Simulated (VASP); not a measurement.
# MoS2 (P6_3/mmc) in VASP: notebook

Runs on MoS2. Level: PBEsol. Tasks: single point.

All numbers are computed with VASP 6.6.1; they aren't measurements. Logs are shortened: lines on timing, memory, paths and dates and some standing lists are left out, and cuts for length are marked.

### 1 The cell of the first run

It takes space group P6_3/mmc (No. 194, hexagonal). Conventional cell: a = 3.180 Å, b = 3.180 Å, c = 12.269 Å, α = 90.00°, β = 90.00°, γ = 120.00°. Within 3.1 Å of Mo (site symmetry -6m2) lie 6 S at 2.38 Å. Within 3.1 Å of S (site symmetry 3m) lie 3 Mo at 2.38 Å and 1 S at 3.04 Å.

### 2 Single point, PBEsol (volume 17.908 Å^3 an atom, c/a of the conventional cell 3.8582)

File INCAR:

```
SYSTEM = MoS2
ALGO = Normal
EDIFF = 1E-6
ENCUT = 520
GGA = PS
ISIF = 2
ISMEAR = 1
LASPH = .TRUE.
LCHARG = .TRUE.
LELF = .TRUE.
LREAL = .FALSE.
LVHAR = .TRUE.
LWAVE = .FALSE.
NBANDS = 35
NELM = 60
PREC = Accurate
SIGMA = 0.105
```

File KPOINTS:

```
k-points
0
G
  12 12 4
  0 0 0
```

File POSCAR:

```
MoS2
1.0
    3.1799819868      0.0000000000      0.0000000000
   -1.5899909934      2.7539451842      0.0000000000
    0.0000000000      0.0000000000     12.2690065017
Mo S
2 4
Direct
    0.3333333333      0.6666666667      0.2500000000
    0.6666666667      0.3333333333      0.7500000000
    0.3333333333      0.6666666667      0.6259932117
    0.6666666667      0.3333333333      0.1259932117
    0.3333333333      0.6666666667      0.8740067883
    0.6666666667      0.3333333333      0.3740067883
```

Potentials or basis: VASP PAW PBE potentials, release 64 (Mo_sv, S).

The run is started by

```sh
$ cat potpaw_PBE.64/Mo_sv/POTCAR potpaw_PBE.64/S/POTCAR > POTCAR
$ mpirun -np 1 vasp_std > vasp.out
```

OUTCAR:

```text
SYSTEM = MoS2
   EDIFF = 1E-6
   ENCUT = 520
   GGA = PS
   ISIF = 2
   ISMEAR = 1
   LASPH = .TRUE.
   LREAL = .FALSE.
   NELM = 60
   PREC = Accurate

 ion  position               nearest neighbor table
   1  0.333  0.667  0.250-   4 2.38   6 2.38   4 2.38   6 2.38   4 2.38   6 2.38
   2  0.667  0.333  0.750-   3 2.38   5 2.38   3 2.38   5 2.38   3 2.38   5 2.38
   3  0.333  0.667  0.626-   2 2.38   2 2.38   2 2.38
   4  0.667  0.333  0.126-   1 2.38   1 2.38   1 2.38
   5  0.333  0.667  0.874-   2 2.38   2 2.38   2 2.38
   6  0.667  0.333  0.374-   1 2.38   1 2.38   1 2.38

  LATTYP: Found a hexagonal cell.
 ALAT       =     3.1799819868
 C/A-ratio  =     3.8582000001

  Lattice vectors:

 A1 = (   3.1799819868,   0.0000000000,   0.0000000000)
 A2 = (  -1.5899909934,   2.7539451842,   0.0000000000)
 A3 = (   0.0000000000,   0.0000000000,  12.2690065017)

Analysis of symmetry for initial positions (statically):
=====================================================================
 Subroutine PRICEL returns:
 Original cell was already a primitive cell.

 Routine SETGRP: Setting up the symmetry group for a
 hexagonal supercell.

 Subroutine GETGRP returns: Found 24 space group operations
 (whereof 12 operations were pure point group operations)
 out of a pool of 24 trial point group operations.

The static configuration has the point symmetry D_3d.
 The point group associated with its full space group is D_6h.

Analysis of symmetry for dynamics (positions and initial velocities):
=====================================================================
 Subroutine PRICEL returns:
 Original cell was already a primitive cell.

 Routine SETGRP: Setting up the symmetry group for a
 hexagonal supercell.

 Subroutine GETGRP returns: Found 24 space group operations
 (whereof 12 operations were pure point group operations)
 out of a pool of 24 trial point group operations.

The dynamic configuration has the point symmetry D_3d.
 The point group associated with its full space group is D_6h.

 Subroutine INISYM returns: Found 24 space group operations
 (whereof 12 operations are pure point group operations),
 and found     1 'primitive' translations

----------------------------------------------------------------------------------------

                                     Primitive cell

  volume of cell :     107.4458

[... 94 lines left out ...]
   ENCUT  =  520.0 eV  38.22 Ry    6.18 a.u.   5.91  5.91 22.81*2*pi/ulx,y,z
   NELM   =     60;   NELMIN=  2; NELMDL= -5     # of ELM steps
   EDIFF  = 0.1E-05   stopping-criterion for ELM
   LREAL  =      F    real-space projection
   EDIFFG = 0.1E-04   stopping-criterion for IOM
   NSW    =      0    number of steps for IOM
   IBRION =     -1    ionic relax: 0-MD 1-quasi-New 2-CG
   NFREE  =      0    steps in history (QN), initial steepest desc. (CG)
   ISIF   =      2    stress and relaxation
   ISYM   =      2    0-nonsym 1-usesym 2-fastsym
   POTIM  = 0.5000    time-step for ionic-motion
   TEBEG  =    0.0;   TEEND  =   0.0 temperature during run
   PSTRESS=    0.0 pullay stress
   NELECT =      52.0000    total number of electrons
   NUPDOWN=      -1.0000    fix difference up-down
   EMIN   =  10.00;   EMAX   =-10.00  energy-range for DOS
   EFERMI =   0.00;   METHOD = LEGACY
   ISMEAR =     1;   SIGMA  =   0.10  broadening in eV -4-tet -1-fermi 0-gaus
   EFERMI_NEDOS =   21; number of points for ismear=-14 and -15
   IALGO  =     38    algorithm
   IMIX   =      4    mixing-type and parameters
     AMIX     =   0.40;   BMIX     =  1.00
     AMIX_MAG =   1.60;   BMIX_MAG =  1.00
  volume/ion in A,a.u.               =      17.91       120.85
  Fermi-wavevector in a.u.,A,eV,Ry     =   1.285325  2.428911 22.477633  1.652059
  Thomas-Fermi vector in A             =   2.417466
   LORBIT       =      0    0 simple, 1 ext, 2 COOP (PROOUT), +10 PAW based schemes
   GGA     = PS    functional components
   LHFCALC =     F    Hartree Fock is set to
   AEXX    =    0.0000 exact exchange contribution
   IVDW    =     0    specifies the selected vdW correction
   LEPSILON=     F    determine dielectric tensor
   LRPA    =     F    only Hartree local field effects (RPA)
 non-spin polarized calculation
 Methfessel and Paxton  Order N= 1 SIGMA  =   0.10
  energy-cutoff  :      520.00
  volume of cell :      107.45
 maximum number of plane-waves:      2922
 NGX is ok and might be reduce to    24
   NGX = 11   NGY = 11   NGZ = 45

 number of electron      51.9999998 magnetization

 Free energy of the ion-electron system (eV)
  ---------------------------------------------------
  ext. energy  EPLUGINS =         0.00000000
  ---------------------------------------------------
  free energy    TOTEN  =       -46.85361765 eV

  energy without entropy =      -46.85365761  energy(sigma->0) =      -46.85363097

 E-fermi :   7.5912     XC(G=0): -10.9376

 val. band max:        7.5266495965   @ k =   0.0000   0.0000   0.0000
 cond. band min:       8.2510768087   @ k =   0.3333   0.3333   0.0000
 fundamental gap:      0.7244272122
 Fermi energy:         7.5912459162

 k-point     1 :       0.0000    0.0000    0.0000
  band No.  band energies     occupation
      1     -54.0356      2.00000
      2     -54.0356      2.00000
      3     -28.2272      2.00000
      4     -28.2271      2.00000
      5     -28.0207      2.00000
      6     -28.0207      2.00000
[... 901 lines left out ...]
     34      11.0583      0.00000
     35      14.0065      0.00000

 [... further k-points ...]
[... 5 lines left out ...]
  --------------------------------------------------------------------------------------
  -------------------------------------------------------------------------------------
  Total       -1.1716321     -1.1716321      3.0900580      0.0000000     -0.0000000      0.0000000
  in kB      -17.4707877    -17.4707877     46.0773900      0.0000000     -0.0000000      0.0000000
  external PRESSURE =       3.7119382 kB  Pullay stress =       0.0000000 kB

 VOLUME and BASIS-vectors are now :
 -----------------------------------------------------------------------------
  energy-cutoff  :      520.00
  volume of cell :      107.45
      direct lattice vectors                 reciprocal lattice vectors
     3.179981987  0.000000000  0.000000000     0.314467190  0.181557717  0.000000000
    -1.589990993  2.753945184  0.000000000     0.000000000  0.363115434  0.000000000
     0.000000000  0.000000000 12.269006502     0.000000000  0.000000000  0.081506192

 POSITION                                       TOTAL-FORCE (eV/Angst)
 -----------------------------------------------------------------------------------
     -0.00000      1.83596      3.06725        -0.000000      0.000000      0.000000
      1.58999      0.91798      9.20175         0.000000     -0.000000      0.000000
     -0.00000      1.83596      7.68031        -0.000000      0.000000     -0.471089
      1.58999      0.91798      1.54581         0.000000     -0.000000     -0.471089
     -0.00000      1.83596     10.72319        -0.000000      0.000000      0.471089
      1.58999      0.91798      4.58869         0.000000      0.000000      0.471089
 -----------------------------------------------------------------------------------
    total drift:                                0.000000     -0.000000      0.000000

  FREE ENERGIE OF THE ION-ELECTRON SYSTEM (eV)
  ---------------------------------------------------
  free  energy   TOTEN  =       -46.8536176512 eV

  energy  without entropy=      -46.8536576148  energy(sigma->0) =      -46.85363097
```

OSZICAR:

```text
N       E                     dE             d eps       ncg     rms          rms(c)
DAV:   1     0.437989202418E+03    0.43799E+03   -0.29295E+04  4398   0.141E+03
DAV:   2    -0.269017887019E+02   -0.46489E+03   -0.44956E+03  4855   0.365E+02
DAV:   3    -0.493246436918E+02   -0.22423E+02   -0.22005E+02  4776   0.735E+01
DAV:   4    -0.497864918854E+02   -0.46185E+00   -0.46042E+00  4781   0.107E+01
DAV:   5    -0.497951841236E+02   -0.86922E-02   -0.86899E-02  4745   0.147E+00    0.369E+01
DAV:   6    -0.475344632658E+02    0.22607E+01   -0.11888E+01  4357   0.220E+01    0.125E+01
DAV:   7    -0.471793394318E+02    0.35512E+00   -0.47011E+00  4267   0.136E+01    0.834E+00
DAV:   8    -0.468540421636E+02    0.32530E+00   -0.76160E-01  4331   0.586E+00    0.287E+00
DAV:   9    -0.468601731529E+02   -0.61310E-02   -0.90126E-02  4675   0.147E+00    0.123E+00
DAV:  10    -0.468538110988E+02    0.63621E-02   -0.29490E-02  4399   0.115E+00    0.398E-01
DAV:  11    -0.468537770028E+02    0.34096E-04   -0.15388E-03  4374   0.220E-01    0.197E-01
DAV:  12    -0.468536156922E+02    0.16131E-03   -0.40604E-04  4425   0.115E-01    0.980E-02
DAV:  13    -0.468536152334E+02    0.45889E-06   -0.11884E-04  4643   0.520E-02    0.945E-03
DAV:  14    -0.468536173354E+02   -0.21021E-05   -0.86355E-06  3905   0.148E-02    0.175E-02
DAV:  15    -0.468536176512E+02   -0.31582E-06   -0.16780E-06  3507   0.713E-03
   1 F= -.46853618E+02 E0= -.46853631E+02  d E =0.399635E-04
```

stdout:

```text
POSCAR found type information on POSCAR MoS
 POSCAR found :  2 types and       6 ions
 scaLAPACK will be used
 -----------------------------------------------------------------------------
|                                                                             |
|                                                                             |
|     You enforced a specific xc type in the INCAR file but a different       |
|     I HOPE YOU KNOW WHAT YOU ARE DOING!                                     |
|                                                                             |
 -----------------------------------------------------------------------------

 LDA part: xc-table for (Slater+PW92), standard interpolation
 POSCAR, INCAR and KPOINTS ok, starting setup
 FFT: planning ... GRIDC
 FFT: planning ... GRID_SOFT
 FFT: planning ... GRID
 WAVECAR not read
 entering main loop
```

It took 77 s on 1 thread of Intel Xeon 6975P-C (Granite Rapids), shared host; peak memory 0.32 GiB.

What came out:

| Property | Result |
| --- | --- |
| Free energy | -46.8536 eV |
| Pressure | 0.4 GPa |
| Largest force | 0.471 eV/Å |
| Band gap on the k mesh | 0.72 eV, indirect (least direct gap 1.56 eV) |

Forces in eV/Å, atoms in the order of the input:
```
Mo   0.000  0.000  0.000
Mo   0.000  0.000  0.000
S    0.000  0.000 -0.471
S    0.000  0.000 -0.471
S    0.000  0.000  0.471
S    0.000  0.000  0.471
```

Stress tensor (GPa, compression positive):
```
-1.75  0.00  0.00
 0.00 -1.75  0.00
 0.00  0.00  4.61
```

Caveat: the PAW data sets were made with another functional, which shifts forces and pressure a little; this functional lacks dispersion, which binds the layers, so the pressure and a relaxed spacing across them are unreliable. A k mesh can miss the band edges.

### 3 Single point, PBEsol (volume 16.188 Å^3 an atom, c/a of the conventional cell 4.1495)

File INCAR:

```
SYSTEM = MoS2
  PREC = Accurate
  ENCUT = 520
  EDIFF = 1E-6
  ISMEAR = 1
  SIGMA = 0.165
  LREAL = .FALSE.
  LASPH = .TRUE.
  NELM = 60
  ALGO = Normal
  ISIF = 2
  LWAVE = .FALSE.
  LCHARG = .FALSE.
  GGA = PS
  NBANDS = 35
```

File KPOINTS:

```
regular mesh
0
G
  12 12 4
  0 0 0
```

Changes to POSCAR since step 2:

```diff
@@ -2,5 +2,5 @@
 1.0
-    3.1799819868      0.0000000000      0.0000000000
-   -1.5899909934      2.7539451842      0.0000000000
-    0.0000000000      0.0000000000     12.2690065017
+    3.0010462038      0.0000000000      0.0000000000
+   -1.5005231019      2.5989822504      0.0000000000
+    0.0000000000      0.0000000000     12.4528412226
 Mo S
```

Potentials or basis: VASP PAW PBE potentials, release 64 (Mo_sv, S).

The run is started by

```sh
$ cat potpaw_PBE.64/Mo_sv/POTCAR potpaw_PBE.64/S/POTCAR > POTCAR
$ mpirun -np 1 vasp_std > vasp.out
```

Run time: 2.5 min. Hardware: 1 thread of Intel Xeon Platinum 8259CL at 2.50GHz (Skylake/Cascade Lake), shared host; peak memory 0.31 GiB.

The run converged. Its results:

* Free energy: -46.3052 eV
* Pressure: 18.8 GPa
* Largest force: 1.442 eV/Å
* Band gap on the k mesh: 1.11 eV, indirect (least direct gap 2.22 eV)

Forces on the atoms (eV/Å):
```
Mo   0.000  0.000  0.000
Mo   0.000  0.000  0.000
S    0.000  0.000 -1.442
S    0.000  0.000 -1.442
S    0.000  0.000  1.442
S    0.000  0.000  1.442
```

Stress tensor (GPa, compression positive):
```
20.72  0.00  0.00
 0.00 20.72  0.00
 0.00  0.00 15.05
```

Levels at points of the mesh, in eV from the valence-band top:
| k point | band 24 | band 25 | band 26 | band 27 | band 28 | band 29 |
| --- | --- | --- | --- | --- | --- | --- |
| (0.00, 0.00, 0.00) | -1.44 | -1.42 | 0.00 | 2.90 | 2.90 | 2.91 |
| (0.50, 0.00, 0.00) | -1.17 | -1.14 | -0.98 | 2.53 | 2.57 | 2.73 |
| (0.00, 0.00, 0.50) | -1.78 | -0.37 | -0.37 | 2.90 | 2.90 | 2.90 |
| (0.50, 0.00, 0.50) | -1.17 | -1.06 | -1.06 | 2.55 | 2.55 | 2.94 |

Caveat: the PAW data sets were made with another functional, which shifts forces and pressure a little; this functional lacks dispersion, which binds the layers, so the pressure and a relaxed spacing across them are unreliable. A k mesh can miss the band edges.

### 4 Single point, PBEsol (volume 16.188 Å^3 an atom, c/a of the conventional cell 4.7998)

Changes to INCAR since step 3:

```diff
@@ -5,6 +5,6 @@
   ISMEAR = 1
-  SIGMA = 0.165
+  SIGMA = 0.107
   LREAL = .FALSE.
   LASPH = .TRUE.
-  NELM = 60
+  NELM = 80
   ALGO = Normal
```

File KPOINTS:

```
Automatic mesh
0
G
  12 12 4
  0 0 0
```

Changes to POSCAR since step 3:

```diff
@@ -2,5 +2,5 @@
 1.0
-    3.0010462038      0.0000000000      0.0000000000
-   -1.5005231019      2.5989822504      0.0000000000
-    0.0000000000      0.0000000000     12.4528412226
+    2.8588863494      0.0000000000      0.0000000000
+   -1.4294431747      2.4758682051      0.0000000000
+    0.0000000000      0.0000000000     13.7220827001
 Mo S
```

The run is started by

```sh
$ cat potpaw_PBE.64/Mo_sv/POTCAR potpaw_PBE.64/S/POTCAR > POTCAR
$ mpirun -np 1 vasp_std > vasp.out
```

Run time: 2.8 min. Hardware: 1 thread of Intel Xeon Platinum 8259CL at 2.50GHz (Skylake/Cascade Lake), shared host; peak memory 0.32 GiB.

It converged, with:

- Free energy: -45.0440 eV
- Pressure: 17.9 GPa
- Largest force: 0.605 eV/Å
- Band gap on the k mesh: 0.76 eV, indirect (least direct gap 1.33 eV)

Forces on the atoms (eV/Å):
```
Mo   0.000  0.000  0.000
Mo   0.000  0.000  0.000
S    0.000  0.000  0.605
S    0.000  0.000  0.605
S    0.000  0.000 -0.605
S    0.000  0.000 -0.605
```

Stress tensor (GPa, compression positive):
```
30.51  0.00  0.00
 0.00 30.51  0.00
 0.00  0.00 -7.42
```

Levels at points of the mesh, in eV from the valence-band top:
```tsv
k point	band 24	band 25	band 26	band 27	band 28	band 29
(0.00, 0.00, 0.00)	-0.37	-0.36	-0.36	3.61	3.61	3.65
(0.50, 0.00, 0.00)	-0.98	-0.08	0.00	2.74	3.16	3.36
(0.00, 0.00, 0.50)	-0.36	-0.36	-0.36	3.63	3.63	3.63
(0.50, 0.00, 0.50)	-1.05	-0.04	-0.04	2.94	2.94	3.68
```

Caveat: the PAW data sets were made with another functional, which shifts forces and pressure a little; this functional lacks dispersion, which binds the layers, so the pressure and a relaxed spacing across them are unreliable.

[end of part 1 of 2]
